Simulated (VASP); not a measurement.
A run of VASP 6.6.1 is set up as follows.

Contents of INCAR:

```
SYSTEM = TiPd3
PREC     = Accurate       ! precision mode
ENCUT    = 520            ! plane-wave cutoff, eV
EDIFF    = 1E-6           ! SCF threshold, eV
ISMEAR   = -1             ! smearing method
SIGMA    = 0.1            ! smearing width, eV
LREAL    = .False.        ! projectors in reciprocal space
LASPH    = .True.         ! aspherical terms in the spheres
NELM     = 80             ! most SCF steps
ALGO     = Normal         ! electronic algorithm
ISIF     = 2              ! what is computed and relaxed
LWAVE    = .False.        ! write WAVECAR
LCHARG   = .False.        ! write CHGCAR
GGA      = PS             ! functional
NBANDS   = 29             ! bands
```

File KPOINTS:

```
regular mesh
0
Gamma
  4 4 4
  0 0 0
```

Contents of POSCAR:

```
TiPd3
1.0
    3.8439100000     -0.0279700000      0.0426600000
   -0.0279700000      3.8583200000      0.0259900000
    0.0426600000      0.0259900000      3.9558900000
Ti Pd
1 3
Direct
    0.9943500000      0.0013700000      0.9982500000
    0.9963900000      0.4975000000      0.5136600000
    0.4996400000      0.9959800000      0.4965300000
    0.5107100000      0.5031000000      0.9963000000
```

Potentials or basis: VASP PAW PBE potentials, release 64 (Ti_sv, Pd).

The run is started by

```console
$ cat potpaw_PBE.64/Ti_sv/POTCAR potpaw_PBE.64/Pd/POTCAR > POTCAR
$ mpirun -np 1 vasp_std > vasp.out
```

Question: Predict the largest force.

Answer: 0.662 eV/Å.

Question: Predict the pressure.

Answer: -2.2 GPa.

Question: What does it give for the band gap on the k mesh?

Answer: None (metal or under the smearing width).

Forces in eV/Å, atoms in the order of the input:
```
Ti   0.134 -0.012  0.062
Pd   0.406 -0.007 -0.498
Pd  -0.073  0.173 -0.009
Pd  -0.466 -0.153  0.445
```

Caveat: the k mesh is coarse (spacing up to 0.41 Å⁻¹), so the values aren't converged; the PAW data sets were made with another functional, which shifts forces and pressure a little.

Run time: the PBEsol single point behind this (4 atoms in its input) took 2.1 min (wall time) on one MPI rank of AMD EPYC 7R13. The host was shared with other jobs.
